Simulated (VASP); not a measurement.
SiF4, 10 atoms in the cell. The typed cell holds 10 atoms: a = 4.685 Å, b = 4.685 Å, c = 7.651 Å, α = 90.00°, β = 90.00°, γ = 109.47°.  The cell isn't the ideal one: all F atoms moved 0.5 Å in one direction.

| Item | Value |
| --- | --- |
| Program | VASP 6.6.1 |
| Task | electric field gradients |
| Functional | PBEsol |
| Potentials or basis | VASP PAW PBE potentials, release 64 (Si, F) |
| Cutoff | 520 eV |
| k mesh | 5 × 5 × 3 |
| Occupations | gaussian, width 0.02 eV |
| Spin | no spin polarisation |
| Further INCAR settings | ALGO = Fast; EDIFF = 1e-08 |

Potentials or basis: VASP PAW PBE potentials, release 64 (Si, F).

The run is started by

```console
$ cat potpaw_PBE.64/Si/POTCAR potpaw_PBE.64/F/POTCAR > POTCAR
$ mpirun -np 1 vasp_std > vasp.out
```

Hardware: 1 thread of Intel(R) Xeon(R) Platinum 8259CL CPU @ 2.50GHz (Skylake/Cascade Lake), on a shared host.

Question: How long does it take, and how much memory?

Answer: Wall time 3.4 min on 1 thread of Intel(R) Xeon(R) Platinum 8259CL CPU @ 2.50GHz (Skylake/Cascade Lake) (shared host), peak memory 0.35 GiB. Counts: scf iterations 18, k points 38.
